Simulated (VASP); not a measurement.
# Gap, carriers and strain in K2Se, part 6 of 8

The runs below take K2Se at its given cell and follow the band edges through several levels. The start is a cell from a database of measured crystal structures.

VASP 6.6.1, plane waves and PAW; the level of theory is named at each step.

So far, least gap on mesh and path (eV): step 3 (bands on a dense mesh, LDA) 1.90; step 5 (bands with spin-orbit coupling, LDA, spin-orbit coupling) 1.81; step 8 (bands on the mesh of the strain series, LDA) 1.90.

**9. Strained cell, atoms relaxed, strain hydrostatic -0.5 %**

Level of this step: LDA; plane waves and PAW (K_sv, Se) (VASP).

Strain can move atoms inside the cell where symmetry leaves them free, so a relaxation comes before the gap is read.

Contents of INCAR:

```
SYSTEM = K2Se
PREC = Accurate
ENCUT = 400
EDIFF = 1E-06
NELM = 100
ISMEAR = 0
SIGMA = 0.02
LREAL = .FALSE.
ALGO = Normal
GGA = CA
NBANDS = 18
LORBIT = 11
LWAVE = .FALSE.
LCHARG = .FALSE.
KPAR = 4
IBRION = 2
NSW = 30
ISIF = 2
EDIFFG = -0.003
```

Contents of POSCAR:

```
K2Se
1.0
    0.0000000000      3.8188100000      3.8188100000
    3.8188100000      0.0000000000      3.8188100000
    3.8188100000      3.8188100000      0.0000000000
K Se
2 1
Direct
    0.2500000000      0.2500000000      0.2500000000
    0.7500000000      0.7500000000      0.7500000000
    0.0000000000      0.0000000000      0.0000000000
```

Contents of KPOINTS:

```
Automatic mesh
0
Gamma
6 6 6
0 0 0
```

PAW data sets: K_sv and Se (LDA family, release 64).

Command:

```console
> mpirun -np 4 vasp_std
```

Output:

```text
[... set-up lines as in an earlier step ...]
 entering main loop
       N       E                     dE             d eps       ncg     rms          rms(c)
DAV:   1     0.133140911745E+03    0.13314E+03   -0.95583E+03   576   0.944E+02
DAV:   2     0.404213696321E+00   -0.13274E+03   -0.12956E+03   620   0.299E+02
DAV:   3    -0.106548246793E+02   -0.11059E+02   -0.11024E+02  1046   0.628E+01
DAV:   4    -0.109269867817E+02   -0.27216E+00   -0.27201E+00   802   0.933E+00
DAV:   5    -0.109364240427E+02   -0.94373E-02   -0.94364E-02   936   0.119E+00    0.513E+00
DAV:   6    -0.998467455321E+01    0.95175E+00   -0.24027E+00   750   0.612E+00    0.416E+00
DAV:   7    -0.988112195561E+01    0.10355E+00   -0.85153E-01   744   0.294E+00    0.289E+00
DAV:   8    -0.989342016446E+01   -0.12298E-01   -0.27937E-01   628   0.220E+00    0.129E+00
DAV:   9    -0.987412772831E+01    0.19292E-01   -0.79058E-02   654   0.917E-01    0.415E-01
DAV:  10    -0.987492444854E+01   -0.79672E-03   -0.69101E-03   744   0.337E-01    0.988E-02
DAV:  11    -0.987498678816E+01   -0.62340E-04   -0.56859E-04   720   0.803E-02    0.112E-01
DAV:  12    -0.987500999935E+01   -0.23211E-04   -0.13419E-04   806   0.367E-02    0.522E-02
DAV:  13    -0.987499615874E+01    0.13841E-04   -0.13176E-04   678   0.418E-02    0.621E-03
DAV:  14    -0.987499651162E+01   -0.35288E-06   -0.56357E-06   588   0.149E-02
   1 F= -.98749965E+01 E0= -.98749965E+01  d E =-.987500E+01
 curvature:   0.00 expect dE= 0.000E+00 dE for cont linesearch  0.000E+00
 trial: gam= 0.00000 g(F)=  0.121E-49 g(S)=  0.000E+00 ort = 0.000E+00 (trialstep = 0.100E+01)
 search vector abs. value=  0.100E-09
 reached required accuracy - stopping structural energy minimisation
```

The job ended after 8 s (4 MPI ranks of AMD EPYC 7R43, shared host; peak memory 0.6 GiB; 29 s of CPU time).

OUTCAR, selected parts (step 9):

```text
   ENCUT  =  400.0 eV  29.40 Ry    5.42 a.u.   8.81  8.81  8.81*2*pi/ulx,y,z

   NELECT =      24.0000    total number of electrons

 E-fermi :  -0.6844

 k-point     1 :       0.0000    0.0000    0.0000
  band No.  band energies     occupation
    ...
      8     -13.3581      2.00000
      9     -10.8926      2.00000
     10      -0.9747      2.00000
     11      -0.9747      2.00000
     12      -0.9747      2.00000
     13       1.1137      0.00000
     14       4.3293      0.00000
     15       4.3293      0.00000
     16       6.3896      0.00000
     17       6.3896      0.00000
    ...

  Total       -0.8477153     -0.8477153     -0.8477153      0.0000000     -0.0000000      0.0000000
  in kB      -12.1940074    -12.1940074    -12.1940074      0.0000000     -0.0000000      0.0000000
  external PRESSURE =     -12.1940074 kB  Pullay stress =       0.0000000 kB

 POSITION                                       TOTAL-FORCE (eV/Angst)
 -----------------------------------------------------------------------------------
      1.90941      1.90941      1.90941        -0.000000      0.000000     -0.000000
      5.72822      5.72822      5.72822        -0.000000     -0.000000     -0.000000
      0.00000      0.00000      0.00000         0.000000      0.000000      0.000000
 -----------------------------------------------------------------------------------
    total drift:                                0.000000      0.000000      0.000000

  FREE ENERGIE OF THE ION-ELECTRON SYSTEM (eV)
  ---------------------------------------------------
  free  energy   TOTEN  =        -9.8749965116 eV

  energy  without entropy=       -9.8749965116  energy(sigma->0) =       -9.87499651

[... 6 parts as in an earlier step ...]

[... 11 further parts left out ...]
```

CONTCAR:

```
K2Se
   1.00000000000000
     0.0000000000000000    3.8188100000000000    3.8188100000000000
     3.8188100000000000    0.0000000000000000    3.8188100000000000
     3.8188100000000000    3.8188100000000000    0.0000000000000000
  K               Se
     2     1
Direct
     0.2500000000000000    0.2500000000000000    0.2500000000000000
     0.7500000000000000    0.7500000000000000    0.7500000000000000
     0.0000000000000000    0.0000000000000000    0.0000000000000000
```

The forces vanish from the start, and no atom moves.

This step gave:

* SCF cycles: 14
* bands: 18
* free energy (TOTEN): -9.875 eV
* Fermi energy: -0.6844 eV
* pressure: -1.219 GPa
* gap on the k-mesh: 1.934 eV
* least direct gap on the k-mesh: 2.088 eV

**10. Bands of the strained cell, strain hydrostatic -0.5 %**

The gap is read at the strained, relaxed geometry.

INCAR: that of step 9 with these lines changed.

```diff
@@ -10,3 +10,3 @@
 GGA = CA
-NBANDS = 18
+NBANDS = 25
 LORBIT = 11
@@ -15,5 +15,2 @@
 KPAR = 4
-IBRION = 2
-NSW = 30
 ISIF = 2
-EDIFFG = -0.003
```

POSCAR is that of step 9.

KPOINTS is that of step 9.

Contents of KPOINTS_OPT:

```
Line mode
16
Line-mode
Reciprocal
  0.00000000   0.00000000   0.00000000 GAMMA
  0.50000000   0.00000000   0.50000000 X

  0.50000000   0.00000000   0.50000000 X
  0.50000000   0.25000000   0.75000000 W

  0.50000000   0.25000000   0.75000000 W
  0.37500000   0.37500000   0.75000000 K

  0.37500000   0.37500000   0.75000000 K
  0.00000000   0.00000000   0.00000000 GAMMA

  0.00000000   0.00000000   0.00000000 GAMMA
  0.50000000   0.50000000   0.50000000 L

  0.50000000   0.50000000   0.50000000 L
  0.62500000   0.25000000   0.62500000 U

  0.62500000   0.25000000   0.62500000 U
  0.50000000   0.25000000   0.75000000 W

  0.50000000   0.25000000   0.75000000 W
  0.50000000   0.50000000   0.50000000 L

  0.50000000   0.50000000   0.50000000 L
  0.37500000   0.37500000   0.75000000 K

  0.62500000   0.25000000   0.62500000 U
  0.50000000   0.00000000   0.50000000 X
```

Command:

```console
> mpirun -np 4 vasp_std
```

Output:

```text
[... set-up lines as in an earlier step ...]
 entering main loop
       N       E                     dE             d eps       ncg     rms          rms(c)
DAV:   1     0.134723715656E+03    0.13472E+03   -0.91818E+03   800   0.681E+02
DAV:   2    -0.499156342703E+00   -0.13522E+03   -0.13049E+03   939   0.233E+02
DAV:   3    -0.107098416548E+02   -0.10211E+02   -0.10157E+02  1495   0.448E+01
DAV:   4    -0.109285596118E+02   -0.21872E+00   -0.21859E+00  1096   0.628E+00
DAV:   5    -0.109363453962E+02   -0.77858E-02   -0.77849E-02  1272   0.856E-01    0.514E+00
DAV:   6    -0.998571789742E+01    0.95063E+00   -0.14757E+00  1116   0.440E+00    0.435E+00
DAV:   7    -0.988335180605E+01    0.10237E+00   -0.60585E-01  1070   0.211E+00    0.272E+00
DAV:   8    -0.988603010016E+01   -0.26783E-02   -0.15990E-01   956   0.134E+00    0.712E-01
DAV:   9    -0.987391005282E+01    0.12120E-01   -0.58849E-02   973   0.651E-01    0.219E-01
DAV:  10    -0.987543726583E+01   -0.15272E-02   -0.73342E-03   973   0.289E-01    0.997E-02
DAV:  11    -0.987496523614E+01    0.47203E-03   -0.23748E-03   989   0.137E-01    0.542E-02
DAV:  12    -0.987498946021E+01   -0.24224E-04   -0.23629E-04  1087   0.442E-02    0.380E-02
DAV:  13    -0.987499719466E+01   -0.77345E-05   -0.41509E-05   943   0.163E-02    0.847E-03
DAV:  14    -0.987499649039E+01    0.70427E-06   -0.54236E-06  1008   0.727E-03
   1 F= -.98749965E+01 E0= -.98749965E+01  d E =-.336803E-24
 Start KPOINTS_OPT (optional k-point list driver)
k-point batch [1-16\160]
       N       E                     dE             ncg
DAV:   1    -0.261742360848E+04   -0.73051E+04      800
DAV:   2    -0.476777153667E+04   -0.21503E+04      933
DAV:   3    -0.492955757157E+04   -0.16179E+03     1504
DAV:   4    -0.493375543409E+04   -0.41979E+01     1103
DAV:   5    -0.493392361079E+04   -0.16818E+00     1311
DAV:   6    -0.493392536773E+04   -0.17569E-02     1118
DAV:   7    -0.493392539257E+04   -0.24846E-04     1336
DAV:   8    -0.493392539300E+04   -0.43225E-06      902
[...]
k-point batch [145-160\160]
       N       E                     dE             ncg
DAV:   1    -0.261176643028E+04   -0.11606E+05      808
DAV:   2    -0.476580427522E+04   -0.21540E+04      920
DAV:   3    -0.493234659943E+04   -0.16654E+03     1503
DAV:   4    -0.493705942371E+04   -0.47128E+01     1119
DAV:   5    -0.493719837301E+04   -0.13895E+00     1319
DAV:   6    -0.493720041825E+04   -0.20452E-02     1136
DAV:   7    -0.493720045426E+04   -0.36015E-04     1319
DAV:   8    -0.493720045474E+04   -0.48184E-06      984
```

Elapsed: 57 s, on 4 MPI ranks; peak memory 0.7 GiB.

OUTCAR, selected parts (step 10):

```text
   NELECT =      24.0000    total number of electrons

 E-fermi :  -0.6815

 k-point     1 :       0.0000    0.0000    0.0000
  band No.  band energies     occupation
    ...
      8     -13.3584      2.00000
      9     -10.8927      2.00000
     10      -0.9748      2.00000
     11      -0.9748      2.00000
     12      -0.9748      2.00000
     13       1.1137      0.00000
     14       4.3292      0.00000
     15       4.3292      0.00000
     16       6.3895      0.00000
     17       6.3895      0.00000
    ...

  Total       -0.8454947     -0.8454947     -0.8454947      0.0000000      0.0000000      0.0000000
  in kB      -12.1620650    -12.1620650    -12.1620650      0.0000000      0.0000000      0.0000000
  external PRESSURE =     -12.1620650 kB  Pullay stress =       0.0000000 kB

 POSITION                                       TOTAL-FORCE (eV/Angst)
 -----------------------------------------------------------------------------------
      1.90941      1.90941      1.90941         0.000000      0.000000     -0.000000
      5.72822      5.72822      5.72822        -0.000000     -0.000000      0.000000
      0.00000      0.00000      0.00000        -0.000000     -0.000000      0.000000
 -----------------------------------------------------------------------------------
    total drift:                                0.000000      0.000000      0.000000

  FREE ENERGIE OF THE ION-ELECTRON SYSTEM (eV)
  ---------------------------------------------------
  free  energy   TOTEN  =        -9.8749964904 eV

  energy  without entropy=       -9.8749964904  energy(sigma->0) =       -9.87499649

[... 8 parts as in an earlier step ...]

[... 9 further parts left out ...]
```

This step gave:

```
bands                             : 25
Fermi energy                      : -0.6815 eV
pressure                          : -1.216 GPa
least gap on mesh and path        : 1.934 eV
least direct gap on mesh and path : 2.088 eV
```

The electronic bands at the labelled points (eV, zero at the valence-band top; v1 is the highest filled band, c1 the lowest empty one):

```
          point     v3     v2     v1    c1    c2    c3    c4
              Γ  -0.15  -0.15  -0.15  1.93  5.15  5.15  7.21
0.53 of the way  -0.66  -0.07  -0.07  3.41  4.61  5.63  5.75
              X  -0.82   0.00   0.00  3.19  4.76  6.21  6.41
0.47 of the way  -0.73  -0.12  -0.01  3.29  4.91  6.00  6.42
              W  -0.43  -0.43  -0.02  3.43  5.37  5.37  6.18
0.47 of the way  -0.56  -0.30  -0.02  3.43  5.11  5.68  6.21
              K  -0.61  -0.25  -0.01  3.44  4.98  5.99  6.24
0.47 of the way  -0.57  -0.16  -0.07  3.56  4.93  5.21  6.24
              Γ  -0.15  -0.15  -0.15  1.93  5.15  5.15  7.21
0.47 of the way  -0.51  -0.10  -0.10  2.94  5.20  5.20  6.16
              L  -0.71  -0.04  -0.04  4.34  4.54  5.38  5.38
0.47 of the way  -0.62  -0.19  -0.03  3.99  4.73  5.59  5.63
              U  -0.61  -0.25  -0.01  3.44  4.98  5.99  6.24
0.53 of the way  -0.56  -0.30  -0.02  3.43  5.11  5.68  6.21
              W  -0.43  -0.43  -0.02  3.43  5.37  5.37  6.18
0.47 of the way  -0.57  -0.27  -0.02  3.79  4.95  5.57  5.75
              L  -0.71  -0.04  -0.04  4.34  4.54  5.38  5.38
0.47 of the way  -0.62  -0.19  -0.03  3.99  4.73  5.59  5.63
              K  -0.61  -0.25  -0.01  3.44  4.98  5.99  6.24
      jump to U  -0.61  -0.25  -0.01  3.44  4.98  5.99  6.24
0.53 of the way  -0.77  -0.06   0.00  3.24  4.83  6.24  6.26
              X  -0.82   0.00   0.00  3.19  4.76  6.21  6.41
```

Of the projections kept (K, Se), the largest for each band there; the rest of the weight can lie on other orbitals:

```
point       v3       v2       v1      c1       c2      c3       c4
    Γ  Se 0.93  Se 0.93  Se 0.93  K 0.51   K 0.94  K 0.94   K 0.71
    X  Se 0.90  Se 0.92  Se 0.92  K 0.91   K 0.91  K 1.00  Se 0.65
    W  Se 0.90  Se 0.90  Se 0.91  K 0.80   K 0.70  K 0.70   K 0.87
    K  Se 0.90  Se 0.90  Se 0.92  K 0.79   K 0.76  K 0.51   K 0.90
    Γ  Se 0.93  Se 0.93  Se 0.93  K 0.51   K 0.94  K 0.94   K 0.71
    L  Se 0.88  Se 0.93  Se 0.93  K 0.68  Se 0.61  K 0.91   K 0.91
```

For the least gap on mesh and path, step 8 gave 1.90 eV; this run, with strain hydrostatic -0.5 %, gives 1.93 eV.

**11. Strained cell, atoms relaxed, strain hydrostatic 0.5 %**

INCAR: that of step 10 with these lines changed.

```diff
@@ -10,3 +10,3 @@
 GGA = CA
-NBANDS = 25
+NBANDS = 18
 LORBIT = 11
@@ -15,2 +15,5 @@
 KPAR = 4
+IBRION = 2
+NSW = 30
 ISIF = 2
+EDIFFG = -0.003
```

Contents of POSCAR:

```
K2Se
1.0
    0.0000000000      3.8571900000      3.8571900000
    3.8571900000      0.0000000000      3.8571900000
    3.8571900000      3.8571900000      0.0000000000
K Se
2 1
Direct
    0.2500000000      0.2500000000      0.2500000000
    0.7500000000      0.7500000000      0.7500000000
    0.0000000000      0.0000000000      0.0000000000
```

KPOINTS is that of step 10.

Command:

```console
> mpirun -np 4 vasp_std
```

Output:

```text
[... set-up lines as in an earlier step ...]
 entering main loop
       N       E                     dE             d eps       ncg     rms          rms(c)
DAV:   1     0.134678839947E+03    0.13468E+03   -0.95408E+03   576   0.943E+02
DAV:   2     0.105671790394E+01   -0.13362E+03   -0.12982E+03   618   0.292E+02
DAV:   3    -0.106456131443E+02   -0.11702E+02   -0.11672E+02  1058   0.658E+01
DAV:   4    -0.109057502481E+02   -0.26014E+00   -0.26001E+00   830   0.914E+00
[...]
DAV:  12    -0.984508807505E+01   -0.30453E-04   -0.11058E-04   746   0.369E-02    0.453E-02
DAV:  13    -0.984507437066E+01    0.13704E-04   -0.16563E-04   684   0.425E-02    0.731E-03
DAV:  14    -0.984507419611E+01    0.17454E-06   -0.81915E-06   640   0.164E-02
   1 F= -.98450742E+01 E0= -.98450742E+01  d E =-.984507E+01
[...]
reached required accuracy - stopping structural energy minimisation
```

Wall time 8.2 s (4 MPI ranks); peak memory 0.58 GiB; 30 s of CPU time.

OUTCAR, selected parts (step 11):

```text
  Total       -1.1718977     -1.1718977     -1.1718977     -0.0000000      0.0000000     -0.0000000
  in kB      -16.3590172    -16.3590172    -16.3590172     -0.0000000      0.0000000     -0.0000000
  external PRESSURE =     -16.3590172 kB  Pullay stress =       0.0000000 kB

 POSITION                                       TOTAL-FORCE (eV/Angst)
 -----------------------------------------------------------------------------------
      1.92860      1.92860      1.92860         0.000000      0.000000      0.000000
      5.78579      5.78579      5.78579        -0.000000     -0.000000     -0.000000
      0.00000      0.00000      0.00000         0.000000      0.000000      0.000000
 -----------------------------------------------------------------------------------
    total drift:                                0.000000      0.000000      0.000000

  FREE ENERGIE OF THE ION-ELECTRON SYSTEM (eV)
  ---------------------------------------------------
  free  energy   TOTEN  =        -9.8450741961 eV

  energy  without entropy=       -9.8450741961  energy(sigma->0) =       -9.84507420

[... 2 parts as in an earlier step ...]

[... 2 further parts left out ...]
[key lines of the parts left out:]
E-fermi :  -0.7425
```

The forces vanish from the start, and no atom moves.

**12. Bands of the strained cell, strain hydrostatic 0.5 %**

INCAR: that of step 11 with these lines changed.

```diff
@@ -10,3 +10,3 @@
 GGA = CA
-NBANDS = 18
+NBANDS = 25
 LORBIT = 11
@@ -15,5 +15,2 @@
 KPAR = 4
-IBRION = 2
-NSW = 30
 ISIF = 2
-EDIFFG = -0.003
```

POSCAR is that of step 11.

KPOINTS is that of step 11.

KPOINTS_OPT is that of step 10.

Command:

```console
> mpirun -np 4 vasp_std
```

Output:

```text
[... set-up lines as in an earlier step ...]
 entering main loop
       N       E                     dE             d eps       ncg     rms          rms(c)
DAV:   1     0.137909494485E+03    0.13791E+03   -0.89177E+03   800   0.669E+02
DAV:   2    -0.223470518055E+00   -0.13813E+03   -0.13243E+03   931   0.236E+02
DAV:   3    -0.106628050711E+02   -0.10439E+02   -0.10386E+02  1472   0.451E+01
DAV:   4    -0.109079689520E+02   -0.24516E+00   -0.24496E+00  1120   0.675E+00
[...]
DAV:  13    -0.984507643515E+01   -0.99012E-05   -0.74526E-05   950   0.211E-02    0.853E-03
DAV:  14    -0.984507411586E+01    0.23193E-05   -0.14142E-05   965   0.102E-02    0.324E-03
DAV:  15    -0.984507423230E+01   -0.11644E-06   -0.88625E-07   720   0.295E-03
   1 F= -.98450742E+01 E0= -.98450742E+01  d E =-.250521E-20
 Start KPOINTS_OPT (optional k-point list driver)
k-point batch [1-16\160]
       N       E                     dE             ncg
DAV:   1    -0.265870986938E+04   -0.72209E+04      800
DAV:   2    -0.481297667256E+04   -0.21543E+04      955
DAV:   3    -0.497641716115E+04   -0.16344E+03     1447
DAV:   4    -0.498165922241E+04   -0.52421E+01     1152
DAV:   5    -0.498181875418E+04   -0.15953E+00     1255
DAV:   6    -0.498181978401E+04   -0.10298E-02     1088
DAV:   7    -0.498181980605E+04   -0.22043E-04     1311
DAV:   8    -0.498181980637E+04   -0.32084E-06      976
[...]
k-point batch [145-160\160]
       N       E                     dE             ncg
DAV:   1    -0.263615098484E+04   -0.11479E+05      800
DAV:   2    -0.480959606804E+04   -0.21734E+04      931
DAV:   3    -0.498046975499E+04   -0.17087E+03     1471
DAV:   4    -0.498571957462E+04   -0.52498E+01     1176
DAV:   5    -0.498585645716E+04   -0.13688E+00     1256
DAV:   6    -0.498585856449E+04   -0.21073E-02     1216
DAV:   7    -0.498585857916E+04   -0.14670E-04     1256
DAV:   8    -0.498585857942E+04   -0.26284E-06     1024
```

Run time: 59 s. Hardware: 4 MPI ranks; peak memory 0.7 GiB; 3.9 min of CPU time.

OUTCAR, selected parts (step 12):

```text
  Total       -1.1718346     -1.1718346     -1.1718346      0.0000000      0.0000000      0.0000000
  in kB      -16.3581357    -16.3581357    -16.3581357      0.0000000      0.0000000      0.0000000
  external PRESSURE =     -16.3581357 kB  Pullay stress =       0.0000000 kB

 POSITION                                       TOTAL-FORCE (eV/Angst)
 -----------------------------------------------------------------------------------
      1.92860      1.92860      1.92860         0.000000     -0.000000      0.000000
      5.78579      5.78579      5.78579        -0.000000      0.000000     -0.000000
      0.00000      0.00000      0.00000         0.000000      0.000000      0.000000
 -----------------------------------------------------------------------------------
    total drift:                                0.000000      0.000000      0.000000

  FREE ENERGIE OF THE ION-ELECTRON SYSTEM (eV)
  ---------------------------------------------------
  free  energy   TOTEN  =        -9.8450742323 eV

  energy  without entropy=       -9.8450742323  energy(sigma->0) =       -9.84507423

[... 2 parts as in an earlier step ...]

[... 1 further part left out ...]
[key lines of the parts left out:]
E-fermi :  -0.7902
```

The run ends at a pressure of -1.64 GPa.

(Part 6 of 8 ends here.)

[Lines on the potential files, build, host, timing and source positions are cut from VASP's logs without a mark.]

[Logs are printed without paths, hosts, clocks, repeated set-up lines and the standing remarks that a program may print on its own settings, such as how far it seeks lower states.]

[Hosts, paths, dates, database ids (printed as entryN), source tags and the programs' standing remarks are cut or masked in the printed files.]

[In band tables of VASP the shares of atoms and orbitals are scaled to a sum of 1 inside the atoms' spheres.]
